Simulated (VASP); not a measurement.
# SrMg3 (Pm-3m) in VASP: further runs

Runs on SrMg3. Level: PBEsol. Tasks: single point.

Everything below comes from runs of VASP 6.6.1. Logs are shortened: lines on timing, memory, paths and dates and some standing lists are left out, and cuts for length are marked.

### Step 1. The cell of the first run

Symmetry: Pm-3m, No. 221, cubic system. Conventional cell: a = 4.304 Å, b = 4.304 Å, c = 4.304 Å, α = 90.00°, β = 90.00°, γ = 90.00°. Sr (site symmetry m-3m) has 12 Mg at 3.04 Å within 4.0 Å. Within 4.0 Å of Mg (site symmetry 4/mmm) lie 4 Sr at 3.04 Å and 8 Mg at 3.04 Å.

### Step 2. Single point, PBEsol

INCAR reads:

```
SYSTEM = SrMg3
ALGO = Normal
EDIFF = 1E-6
ENCUT = 520
GGA = PS
ISIF = 2
ISMEAR = 0
LASPH = .TRUE.
LCHARG = .FALSE.
LREAL = .FALSE.
LWAVE = .FALSE.
NBANDS = 16
NELM = 60
PREC = Accurate
SIGMA = 0.05
```

KPOINTS reads:

```
k-points
0
G
  5 5 5
  0 0 0
```

POSCAR reads:

```
SrMg3
1.0
    4.3038727560      0.0000000000      0.0000000000
    0.0000000000      4.3038727560      0.0000000000
    0.0000000000      0.0000000000      4.3038727560
Sr Mg
1 3
Direct
    0.0000000000      0.0000000000      0.0000000000
    0.5000000000      0.5000000000      0.0000000000
    0.5000000000      0.0000000000      0.5000000000
    0.0000000000      0.5000000000      0.5000000000
```

Potentials or basis: VASP PAW PBE potentials, release 64 (Sr_sv, Mg).

On the command line:

```
cat potpaw_PBE.64/Sr_sv/POTCAR potpaw_PBE.64/Mg/POTCAR > POTCAR
mpirun -np 1 vasp_std > vasp.out
```

OUTCAR:

```text
SYSTEM = SrMg3
   EDIFF = 1E-6
   ENCUT = 520
   GGA = PS
   ISIF = 2
   ISMEAR = 0
   LASPH = .TRUE.
   LREAL = .FALSE.
   NELM = 60
   PREC = Accurate

 ion  position               nearest neighbor table
   1  0.000  0.000  0.000-   2 3.04   3 3.04   4 3.04   3 3.04   4 3.04   2 3.04   4 3.04   4 3.04
                             2 3.04   3 3.04   3 3.04   2 3.04
   2  0.500  0.500  0.000-   1 3.04   3 3.04   4 3.04   3 3.04   4 3.04   1 3.04   3 3.04   3 3.04
                             1 3.04   4 3.04   4 3.04   1 3.04
   3  0.500  0.000  0.500-   1 3.04   2 3.04   4 3.04   1 3.04   2 3.04   2 3.04   4 3.04   2 3.04
                             1 3.04   4 3.04   1 3.04   4 3.04
   4  0.000  0.500  0.500-   1 3.04   2 3.04   3 3.04   1 3.04   2 3.04   1 3.04   3 3.04   1 3.04
                             2 3.04   3 3.04   2 3.04   3 3.04

  LATTYP: Found a simple cubic cell.
 ALAT       =     4.3038727560

  Lattice vectors:

 A1 = (   4.3038727560,   0.0000000000,   0.0000000000)
 A2 = (   0.0000000000,   4.3038727560,   0.0000000000)
 A3 = (   0.0000000000,   0.0000000000,   4.3038727560)

Analysis of symmetry for initial positions (statically):
=====================================================================
 Subroutine PRICEL returns:
 Original cell was already a primitive cell.

 Routine SETGRP: Setting up the symmetry group for a
 simple cubic supercell.

 Subroutine GETGRP returns: Found 48 space group operations
 (whereof 48 operations were pure point group operations)
 out of a pool of 48 trial point group operations.

The static configuration has the point symmetry O_h .

Analysis of symmetry for dynamics (positions and initial velocities):
=====================================================================
 Subroutine PRICEL returns:
 Original cell was already a primitive cell.

 Routine SETGRP: Setting up the symmetry group for a
 simple cubic supercell.

 Subroutine GETGRP returns: Found 48 space group operations
 (whereof 48 operations were pure point group operations)
 out of a pool of 48 trial point group operations.

The dynamic configuration has the point symmetry O_h .

 Subroutine INISYM returns: Found 48 space group operations
 (whereof 48 operations are pure point group operations),
 and found     1 'primitive' translations

----------------------------------------------------------------------------------------

                                     Primitive cell

  volume of cell :      79.7220

  direct lattice vectors                    reciprocal lattice vectors
     4.303872756  0.000000000  0.000000000     0.232348877  0.000000000  0.000000000
     0.000000000  4.303872756  0.000000000     0.000000000  0.232348877  0.000000000
     0.000000000  0.000000000  4.303872756     0.000000000  0.000000000  0.232348877

  length of vectors
     4.303872756  4.303872756  4.303872756     0.232348877  0.232348877  0.232348877

  position of ions in fractional coordinates (direct lattice)
     0.000000000  0.000000000  0.000000000
     0.500000000  0.500000000  0.000000000
     0.500000000  0.000000000  0.500000000
     0.000000000  0.500000000  0.500000000

  ion indices of the primitive-cell ions
   primitive index   ion index
                 1           1
                 2           2
                 3           3
                 4           4

----------------------------------------------------------------------------------------

 KPOINTS: k-points

Automatic generation of k-mesh.
 Grid dimensions read from file:
 generate k-points for:    5    5    5

 Generating k-lattice:

  Cartesian coordinates                     Fractional coordinates (reciprocal lattice)
     0.046469775  0.000000000  0.000000000     0.200000000  0.000000000  0.000000000
     0.000000000  0.046469775  0.000000000     0.000000000  0.200000000  0.000000000
     0.000000000  0.000000000  0.046469775     0.000000000  0.000000000  0.200000000

  Length of vectors
     0.046469775  0.046469775  0.046469775

  Shift w.r.t. Gamma in fractional coordinates (k-lattice)
     0.000000000  0.000000000  0.000000000

 Subroutine IBZKPT returns following result:
 ===========================================

 Found     10 irreducible k-points:

 Following reciprocal coordinates:
            Coordinates               Weight
  0.000000  0.000000  0.000000      1.000000
  0.200000  0.000000  0.000000      6.000000
  0.400000  0.000000  0.000000      6.000000
  0.200000  0.200000  0.000000     12.000000
  0.400000  0.200000  0.000000     24.000000
  0.400000  0.400000  0.000000     12.000000
  0.200000  0.200000  0.200000      8.000000
  0.400000  0.200000  0.200000     24.000000
  0.400000  0.400000  0.200000     24.000000
  0.400000  0.400000  0.400000      8.000000
   k-points           NKPTS =     10   k-points in BZ     NKDIM =     10   number of bands    NBANDS=     16
   number of dos      NEDOS =    301   number of ions     NIONS =      4
   total plane-waves  NPLWV =  32768
   dimension x,y,z NGX =    32 NGY =   32 NGZ =   32
   dimension x,y,z NGXF=    64 NGYF=   64 NGZF=   64
   ions per type =               1   3
   NGX,Y,Z   is equivalent  to a cutoff of  12.36, 12.36, 12.36 a.u.
   NGXF,Y,Z  is equivalent  to a cutoff of  24.72, 24.72, 24.72 a.u.
 SYSTEM =  SrMg3
   PREC   = accura    normal or accurate (medium, high low for compatibility)
   ISTART =      0    job   : 0-new  1-cont  2-samecut
   ICHARG =      2    charge: 1-file 2-atom 10-const
   ISPIN  =      1    spin polarized calculation?
   LNONCOLLINEAR =      F non collinear calculations
   LSORBIT =      F    spin-orbit coupling
   LASPH  =      T    aspherical Exc in radial PAW
   ENCUT  =  520.0 eV  38.22 Ry    6.18 a.u.   8.00  8.00  8.00*2*pi/ulx,y,z
   NELM   =     60;   NELMIN=  2; NELMDL= -5     # of ELM steps
   EDIFF  = 0.1E-05   stopping-criterion for ELM
   LREAL  =      F    real-space projection
   EDIFFG = 0.1E-04   stopping-criterion for IOM
   NSW    =      0    number of steps for IOM
   IBRION =     -1    ionic relax: 0-MD 1-quasi-New 2-CG
   NFREE  =      0    steps in history (QN), initial steepest desc. (CG)
   ISIF   =      2    stress and relaxation
   ISYM   =      2    0-nonsym 1-usesym 2-fastsym
   POTIM  = 0.5000    time-step for ionic-motion
   TEBEG  =    0.0;   TEEND  =   0.0 temperature during run
   PSTRESS=    0.0 pullay stress
   NELECT =      16.0000    total number of electrons
   NUPDOWN=      -1.0000    fix difference up-down
   EMIN   =  10.00;   EMAX   =-10.00  energy-range for DOS
   EFERMI =   0.00;   METHOD = LEGACY
   ISMEAR =     0;   SIGMA  =   0.05  broadening in eV -4-tet -1-fermi 0-gaus
   EFERMI_NEDOS =   21; number of points for ismear=-14 and -15
   IALGO  =     38    algorithm
   IMIX   =      4    mixing-type and parameters
     AMIX     =   0.40;   BMIX     =  1.00
     AMIX_MAG =   1.60;   BMIX_MAG =  1.00
  volume/ion in A,a.u.               =      19.93       134.50
  Fermi-wavevector in a.u.,A,eV,Ry     =   0.958493  1.811288 12.499780  0.918708
  Thomas-Fermi vector in A             =   2.087605
   LORBIT       =      0    0 simple, 1 ext, 2 COOP (PROOUT), +10 PAW based schemes
   GGA     = PS    functional components
   LHFCALC =     F    Hartree Fock is set to
   AEXX    =    0.0000 exact exchange contribution
   IVDW    =     0    specifies the selected vdW correction
   LEPSILON=     F    determine dielectric tensor
   LRPA    =     F    only Hartree local field effects (RPA)
 non-spin polarized calculation
 Gauss-broadening in eV      SIGMA  =   0.05
  energy-cutoff  :      520.00
  volume of cell :       79.72
 maximum number of plane-waves:      2164
   NGX = 17   NGY = 17   NGZ = 17

 number of electron      15.9999999 magnetization

 Free energy of the ion-electron system (eV)
  ---------------------------------------------------
  ext. energy  EPLUGINS =         0.00000000
  ---------------------------------------------------
  free energy    TOTEN  =        -5.11428743 eV

  energy without entropy =       -5.10272712  energy(sigma->0) =       -5.10850728

 E-fermi :   3.9865     XC(G=0):  -9.6236

 val. band max:        3.9796292405   @ k =   0.4000   0.2000   0.2000
 cond. band min:       4.0085339277   @ k =   0.4000   0.4000   0.2000
 fundamental gap:      0.0289046872
 Fermi energy:         3.9865121942

 k-point     1 :       0.0000    0.0000    0.0000
  band No.  band energies     occupation
      1     -30.6044      2.00000
      2     -12.8519      2.00000
      3     -12.8519      2.00000
      4     -12.8519      2.00000
      5      -2.8105      2.00000
      6       3.0843      2.00000
[... 8 lines left out ...]
     15      11.0399      0.00000
     16      11.0399      0.00000

 k-point     2 :       0.2000    0.0000    0.0000
  band No.  band energies     occupation
      1     -30.6019      2.00000
      2     -12.9191      2.00000
      3     -12.8471      2.00000
      4     -12.8471      2.00000
      5      -2.4101      2.00000
      6       2.1409      2.00000
[... 8 lines left out ...]
     15       9.5538      0.00000
     16      11.9312      0.00000

 k-point     3 :       0.4000    0.0000    0.0000
  band No.  band energies     occupation
      1     -30.5980      2.00000
      2     -13.0242      2.00000
      3     -12.8393      2.00000
      4     -12.8393      2.00000
      5      -1.3101      2.00000
      6       0.3121      2.00000
[... 8 lines left out ...]
     15       9.1480      0.00000
     16      11.3217      0.00000

 k-point     4 :       0.2000    0.2000    0.0000
  band No.  band energies     occupation
      1     -30.5996      2.00000
      2     -12.9168      2.00000
      3     -12.9069      2.00000
      4     -12.8423      2.00000
      5      -2.0308      2.00000
      6       2.3199      2.00000
[... 8 lines left out ...]
     15      10.6446      0.00000
     16      10.7467      0.00000

 k-point     5 :       0.4000    0.2000    0.0000
  band No.  band energies     occupation
      1     -30.5958      2.00000
      2     -13.0136      2.00000
      3     -12.9001      2.00000
      4     -12.8346      2.00000
      5      -1.0052      2.00000
      6       0.5940      2.00000
[... 8 lines left out ...]
     15       9.3508      0.00000
     16       9.4920      0.00000

 k-point     6 :       0.4000    0.4000    0.0000
  band No.  band energies     occupation
      1     -30.5922      2.00000
      2     -12.9979      2.00000
      3     -12.9942      2.00000
      4     -12.8271      2.00000
      5      -0.3264      2.00000
      6       1.1723      2.00000
[... 8 lines left out ...]
     15      10.2485      0.00000
     16      10.3259      0.00000

 k-point     7 :       0.2000    0.2000    0.2000
  band No.  band energies     occupation
      1     -30.5973      2.00000
      2     -12.9142      2.00000
      3     -12.9002      2.00000
      4     -12.9002      2.00000
      5      -1.6732      2.00000
      6       2.5609      2.00000
[... 8 lines left out ...]
     15      10.9737      0.00000
     16      11.2202      0.00000

 k-point     8 :       0.4000    0.2000    0.2000
  band No.  band energies     occupation
      1     -30.5937      2.00000
      2     -13.0033      2.00000
      3     -12.8975      2.00000
      4     -12.8892      2.00000
      5      -0.7218      2.00000
      6       0.9061      2.00000
[... 8 lines left out ...]
     15      10.0933      0.00000
     16      10.2451      0.00000

 k-point     9 :       0.4000    0.4000    0.2000
  band No.  band energies     occupation
      1     -30.5902      2.00000
      2     -12.9880      2.00000
      3     -12.9844      2.00000
      4     -12.8824      2.00000
      5      -0.0598      2.00000
      6       1.5302      2.00000
[... 8 lines left out ...]
     15      10.2312      0.00000
     16      10.9443      0.00000

 k-point    10 :       0.4000    0.4000    0.4000
  band No.  band energies     occupation
      1     -30.5869      2.00000
      2     -12.9732      2.00000
      3     -12.9686      2.00000
      4     -12.9686      2.00000
      5       0.6337      2.00000
      6       1.8696      2.00000
[... 8 lines left out ...]
     15      11.5178      0.00000
     16      11.8419      0.00000

------------------------ aborting loop because EDIFF is reached ----------------------------------------

  FORCE on cell =-STRESS in cart. coord.  units (eV):
  Direction    XX          YY          ZZ          XY          YZ          ZX
  --------------------------------------------------------------------------------------
  -------------------------------------------------------------------------------------
  Total       10.0308862     10.0308862     10.0308862      0.0000000     -0.0000000      0.0000000
  in kB      201.5912211    201.5912211    201.5912211      0.0000000     -0.0000000      0.0000000
  external PRESSURE =     201.5912211 kB  Pullay stress =       0.0000000 kB

 VOLUME and BASIS-vectors are now :
 -----------------------------------------------------------------------------
  energy-cutoff  :      520.00
  volume of cell :       79.72
      direct lattice vectors                 reciprocal lattice vectors
     4.303872756  0.000000000  0.000000000     0.232348877  0.000000000  0.000000000
     0.000000000  4.303872756  0.000000000     0.000000000  0.232348877  0.000000000
     0.000000000  0.000000000  4.303872756     0.000000000  0.000000000  0.232348877

 POSITION                                       TOTAL-FORCE (eV/Angst)
 -----------------------------------------------------------------------------------
      0.00000      0.00000      0.00000         0.000000      0.000000      0.000000
      2.15194      2.15194      0.00000         0.000000      0.000000      0.000000
      2.15194      0.00000      2.15194         0.000000      0.000000      0.000000
      0.00000      2.15194      2.15194         0.000000      0.000000      0.000000
 -----------------------------------------------------------------------------------
    total drift:                               -0.000000      0.000000      0.000000

  FREE ENERGIE OF THE ION-ELECTRON SYSTEM (eV)
  ---------------------------------------------------
  free  energy   TOTEN  =        -5.1142874334 eV

  energy  without entropy=       -5.1027271185  energy(sigma->0) =       -5.10850728
```

Wall time 6.4 s (1 thread of Intel Xeon 6975P-C (Granite Rapids), shared host); peak memory 0.17 GiB.

Results:

* Free energy: -5.1143 eV
* Pressure: 20.2 GPa
* Band gap on the k mesh: zero (band 8 reaches 4.95 eV, above the bottom of band 9 at 3.98 eV)

Caveat: the PAW data sets were made with another functional, which shifts forces and pressure a little.

(Part 1 of 2 ends here.)
